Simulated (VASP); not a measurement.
# Fe3RhN (Pm-3m) in VASP: single point with PBEsol

Aim: the single point of Fe3RhN with PBEsol.

Everything below comes from runs of VASP 6.6.1. Logs are shortened: lines on timing, memory, paths and dates and some standing lists are left out, and cuts for length are marked.

### 1 The cell of the first run

It takes space group Pm-3m (No. 221, cubic). Conventional cell: a = 3.839 Å, b = 3.839 Å, c = 3.839 Å, α = 90.00°, β = 90.00°, γ = 90.00°. Fe (site symmetry 4/mmm) has 2 N at 1.92 Å within 2.5 Å. Rh (site symmetry m-3m) has 12 Fe at 2.71 Å and 8 N at 3.33 Å within 3.6 Å. N (site symmetry m-3m) has 6 Fe at 1.92 Å within 2.5 Å.

### 2 Single point, PBEsol, collinear spin, ferromagnetic start

The input, INCAR:

```
PREC = Accurate
ENCUT = 520
EDIFF = 1E-6
ISMEAR = 0
SIGMA = 0.1
LREAL = F
LASPH = T
NELM = 150
ALGO = Normal
ISIF = 2
LWAVE = F
LCHARG = F
ISPIN = 2
MAGMOM = 4 4 4 1 0
LORBIT = 11
LMAXMIX = 4
GGA = PS
NBANDS = 34
```

The input, KPOINTS:

```
regular mesh
0
Gamma
  10 10 10
```

The input, POSCAR:

```
Fe3RhN
1.0
    3.8394358033      0.0000000000      0.0000000000
    0.0000000000      3.8394358033      0.0000000000
    0.0000000000      0.0000000000      3.8394358033
Fe Rh N
3 1 1
Direct
    0.0000000000      0.5000000000      0.5000000000
    0.5000000000      0.5000000000      0.0000000000
    0.5000000000      0.0000000000      0.5000000000
    0.0000000000      0.0000000000      0.0000000000
    0.5000000000      0.5000000000      0.5000000000
```

Potentials or basis: VASP PAW PBE potentials, release 64 (Fe, Rh_pv, N).

On the command line:

```bash
cat potpaw_PBE.64/Fe/POTCAR potpaw_PBE.64/Rh_pv/POTCAR potpaw_PBE.64/N/POTCAR > POTCAR
mpirun -np 1 vasp_std > vasp.out
```

OUTCAR:

```text
PREC = Accurate
   ENCUT = 520
   EDIFF = 1E-6
   ISMEAR = 0
   LREAL = F
   LASPH = T
   NELM = 150
   ISIF = 2
   ISPIN = 2
   LORBIT = 11
   GGA = PS

 ion  position               nearest neighbor table
   1  0.000  0.500  0.500-   5 1.92   5 1.92   4 2.71   2 2.71   2 2.71   4 2.71   3 2.71   4 2.71
                             4 2.71   2 2.71   3 2.71   3 2.71   2 2.71   3 2.71
   2  0.500  0.500  0.000-   5 1.92   5 1.92   4 2.71   1 2.71   1 2.71   3 2.71   3 2.71   3 2.71
                             4 2.71   3 2.71   1 2.71   4 2.71   1 2.71   4 2.71
   3  0.500  0.000  0.500-   5 1.92   5 1.92   4 2.71   1 2.71   2 2.71   4 2.71   1 2.71   2 2.71
                             2 2.71   2 2.71   1 2.71   4 2.71   4 2.71   1 2.71
   4  0.000  0.000  0.000-   1 2.71   2 2.71   3 2.71   1 2.71   3 2.71   1 2.71   2 2.71   1 2.71
                             2 2.71   3 2.71   3 2.71   2 2.71
   5  0.500  0.500  0.500-   1 1.92   2 1.92   3 1.92   2 1.92   3 1.92   1 1.92

  LATTYP: Found a simple cubic cell.
 ALAT       =     3.8394358033

  Lattice vectors:

 A1 = (   3.8394358033,   0.0000000000,   0.0000000000)
 A2 = (   0.0000000000,   3.8394358033,   0.0000000000)
 A3 = (   0.0000000000,   0.0000000000,   3.8394358033)

Analysis of symmetry for initial positions (statically):
=====================================================================
 Subroutine PRICEL returns:
 Original cell was already a primitive cell.

 Routine SETGRP: Setting up the symmetry group for a
 simple cubic supercell.

 Subroutine GETGRP returns: Found 48 space group operations
 (whereof 48 operations were pure point group operations)
 out of a pool of 48 trial point group operations.

The static configuration has the point symmetry O_h .

Analysis of symmetry for dynamics (positions and initial velocities):
=====================================================================
 Subroutine PRICEL returns:
 Original cell was already a primitive cell.

 Routine SETGRP: Setting up the symmetry group for a
 simple cubic supercell.

 Subroutine GETGRP returns: Found 48 space group operations
 (whereof 48 operations were pure point group operations)
 out of a pool of 48 trial point group operations.

The dynamic configuration has the point symmetry O_h .

Analysis of structural, dynamic, and magnetic symmetry:
=====================================================================
 Subroutine PRICEL returns:
 Original cell was already a primitive cell.

 Routine SETGRP: Setting up the symmetry group for a
 simple cubic supercell.

 Subroutine GETGRP returns: Found 48 space group operations
 (whereof 48 operations were pure point group operations)
 out of a pool of 48 trial point group operations.

The overall configuration has the point symmetry O_h .

 Subroutine INISYM returns: Found 48 space group operations
 (whereof 48 operations are pure point group operations),
 and found     1 'primitive' translations

----------------------------------------------------------------------------------------

                                     Primitive cell

  volume of cell :      56.5981

  direct lattice vectors                    reciprocal lattice vectors
     3.839435803  0.000000000  0.000000000     0.260454934  0.000000000  0.000000000
     0.000000000  3.839435803  0.000000000     0.000000000  0.260454934  0.000000000
     0.000000000  0.000000000  3.839435803     0.000000000  0.000000000  0.260454934

  length of vectors
     3.839435803  3.839435803  3.839435803     0.260454934  0.260454934  0.260454934

  position of ions in fractional coordinates (direct lattice)
     0.000000000  0.500000000  0.500000000
     0.500000000  0.500000000  0.000000000
     0.500000000  0.000000000  0.500000000
     0.000000000  0.000000000  0.000000000
     0.500000000  0.500000000  0.500000000

  ion indices of the primitive-cell ions
   primitive index   ion index
                 1           1
                 2           2
                 3           3
                 4           4
                 5           5

----------------------------------------------------------------------------------------

 KPOINTS: regular mesh

Automatic generation of k-mesh.
[... 45 lines left out ...]
  0.200000  0.100000  0.100000     24.000000
  0.300000  0.100000  0.100000     24.000000
 [... further k-points ...]
   k-points           NKPTS =     56   k-points in BZ     NKDIM =     56   number of bands    NBANDS=     34
   number of dos      NEDOS =    301   number of ions     NIONS =      5
   total plane-waves  NPLWV =  27000
   dimension x,y,z NGX =    30 NGY =   30 NGZ =   30
   dimension x,y,z NGXF=    60 NGYF=   60 NGZF=   60
   ions per type =               3   1   1
   NGX,Y,Z   is equivalent  to a cutoff of  12.99, 12.99, 12.99 a.u.
   NGXF,Y,Z  is equivalent  to a cutoff of  25.98, 25.98, 25.98 a.u.
 SYSTEM =  unknown system
   PREC   = accura    normal or accurate (medium, high low for compatibility)
   ISTART =      0    job   : 0-new  1-cont  2-samecut
   ICHARG =      2    charge: 1-file 2-atom 10-const
   ISPIN  =      2    spin polarized calculation?
   LNONCOLLINEAR =      F non collinear calculations
   LSORBIT =      F    spin-orbit coupling
   LASPH  =      T    aspherical Exc in radial PAW
   ENCUT  =  520.0 eV  38.22 Ry    6.18 a.u.   7.14  7.14  7.14*2*pi/ulx,y,z
   NELM   =    150;   NELMIN=  2; NELMDL= -5     # of ELM steps
   EDIFF  = 0.1E-05   stopping-criterion for ELM
   LREAL  =      F    real-space projection
   EDIFFG = 0.1E-04   stopping-criterion for IOM
   NSW    =      0    number of steps for IOM
   IBRION =     -1    ionic relax: 0-MD 1-quasi-New 2-CG
   NFREE  =      0    steps in history (QN), initial steepest desc. (CG)
   ISIF   =      2    stress and relaxation
   ISYM   =      2    0-nonsym 1-usesym 2-fastsym
   POTIM  = 0.5000    time-step for ionic-motion
   TEBEG  =    0.0;   TEEND  =   0.0 temperature during run
   PSTRESS=    0.0 pullay stress
   NELECT =      44.0000    total number of electrons
   NUPDOWN=      -1.0000    fix difference up-down
   EMIN   =  10.00;   EMAX   =-10.00  energy-range for DOS
   EFERMI =   0.00;   METHOD = LEGACY
   ISMEAR =     0;   SIGMA  =   0.10  broadening in eV -4-tet -1-fermi 0-gaus
   EFERMI_NEDOS =   21; number of points for ismear=-14 and -15
   IALGO  =     38    algorithm
   IMIX   =      4    mixing-type and parameters
     AMIX     =   0.40;   BMIX     =  1.00
     AMIX_MAG =   1.60;   BMIX_MAG =  1.00
  volume/ion in A,a.u.               =      11.32        76.39
  Fermi-wavevector in a.u.,A,eV,Ry     =   1.505307  2.844617 30.830096  2.265948
  Thomas-Fermi vector in A             =   2.616173
   LORBIT       =     11    0 simple, 1 ext, 2 COOP (PROOUT), +10 PAW based schemes
   GGA     = PS    functional components
   LHFCALC =     F    Hartree Fock is set to
   AEXX    =    0.0000 exact exchange contribution
   IVDW    =     0    specifies the selected vdW correction
   LEPSILON=     F    determine dielectric tensor
   LRPA    =     F    only Hartree local field effects (RPA)
 spin polarized calculation
 Gauss-broadening in eV      SIGMA  =   0.10
  energy-cutoff  :      520.00
  volume of cell :       56.60
 maximum number of plane-waves:      1568
 NGX is ok and might be reduce to    30
   NGX = 15   NGY = 15   NGZ = 15

 number of electron      44.0000000 magnetization      13.0000000

 number of electron      43.9999997 magnetization       8.6751051

 Free energy of the ion-electron system (eV)
  ---------------------------------------------------
  ext. energy  EPLUGINS =         0.00000000
  ---------------------------------------------------
  free energy    TOTEN  =       -43.96669114 eV

  energy without entropy =      -43.94413470  energy(sigma->0) =      -43.95541292

 E-fermi :   7.1464     XC(G=0): -13.1954

 val. band max:        7.1440451683   @ k =   0.3000   0.0000   0.0000
 cond. band min:       7.1503232959   @ k =   0.5000   0.2000   0.2000
 fundamental gap:      0.0062781277
 Fermi energy:         7.1464227245

 spin component 1

 k-point     1 :       0.0000    0.0000    0.0000
  band No.  band energies     occupation
      1     -39.0252      1.00000
      2     -39.0252      1.00000
      3     -39.0252      1.00000
      4     -10.0776      1.00000
      5       0.4940      1.00000
      6       2.1216      1.00000
[... 877 lines left out ...]
     33      17.4151      0.00000
     34      17.7068      0.00000

 [... further k-points ...]

 spin component 2

 k-point     1 :       0.0000    0.0000    0.0000
  band No.  band energies     occupation
      1     -38.2417      1.00000
      2     -38.2417      1.00000
      3     -38.2417      1.00000
      4      -9.8482      1.00000
      5       1.0080      1.00000
      6       2.4477      1.00000
[... 877 lines left out ...]
     33      18.0602      0.00000
     34      18.3651      0.00000

 [... further k-points ...]

------------------------ aborting loop because EDIFF is reached ----------------------------------------

  FORCE on cell =-STRESS in cart. coord.  units (eV):
  Direction    XX          YY          ZZ          XY          YZ          ZX
  --------------------------------------------------------------------------------------
  -------------------------------------------------------------------------------------
  Total       -3.2514910     -3.2514910     -3.2514910     -0.0000000     -0.0000000     -0.0000000
  in kB      -92.0430311    -92.0430311    -92.0430311     -0.0000000     -0.0000000     -0.0000000
  external PRESSURE =     -92.0430311 kB  Pullay stress =       0.0000000 kB

 VOLUME and BASIS-vectors are now :
 -----------------------------------------------------------------------------
  energy-cutoff  :      520.00
  volume of cell :       56.60
      direct lattice vectors                 reciprocal lattice vectors
     3.839435803  0.000000000  0.000000000     0.260454934  0.000000000  0.000000000
     0.000000000  3.839435803  0.000000000     0.000000000  0.260454934  0.000000000
     0.000000000  0.000000000  3.839435803     0.000000000  0.000000000  0.260454934

 POSITION                                       TOTAL-FORCE (eV/Angst)
 -----------------------------------------------------------------------------------
      0.00000      1.91972      1.91972         0.000000      0.000000      0.000000
      1.91972      1.91972      0.00000         0.000000      0.000000      0.000000
      1.91972      0.00000      1.91972         0.000000      0.000000      0.000000
      0.00000      0.00000      0.00000         0.000000      0.000000      0.000000
      1.91972      1.91972      1.91972         0.000000      0.000000      0.000000
 -----------------------------------------------------------------------------------
    total drift:                                0.000000      0.000000     -0.000000

  FREE ENERGIE OF THE ION-ELECTRON SYSTEM (eV)
  ---------------------------------------------------
  free  energy   TOTEN  =       -43.9666911435 eV

  energy  without entropy=      -43.9441346982  energy(sigma->0) =      -43.95541292

 total charge

# of ion       s       p       d       tot
------------------------------------------
    1        0.428   0.569   6.239   7.236
    2        0.428   0.569   6.239   7.236
    3        0.428   0.569   6.239   7.236
    4        0.363   6.236   7.148  13.747
    5        1.239   2.507   0.000   3.745
--------------------------------------------------
tot          2.885  10.449  25.865  39.199

 magnetization (x)

# of ion       s       p       d       tot
------------------------------------------
    1        0.010  -0.001   2.555   2.563
    2        0.010  -0.001   2.555   2.563
    3        0.010  -0.001   2.555   2.563
    4       -0.031  -0.023   1.001   0.948
    5       -0.001   0.018   0.000   0.017
--------------------------------------------------
tot         -0.002  -0.009   8.665   8.654
```

It took 3.8 min on 1 thread of Oxide Virtual Turin-like, shared host; peak memory 0.27 GiB.

Results:

```
Free energy                                           : -43.9667 eV
Pressure                                              : -9.2 GPa
Net moment                                            : 8.68 μB per cell
Site moments                                          : Fe +2.56; Rh +0.95; N +0.02 μB
Valence electrons inside the program's atomic spheres : Fe 7.24; Rh 13.75; N 3.75
```

Caveat: the pressure is far from zero, so the cell isn’t at rest at this level; the potentials were made for another functional, which shifts forces and pressure; only a ferromagnetic start was run, and an antiferromagnetic order may lie lower in energy.
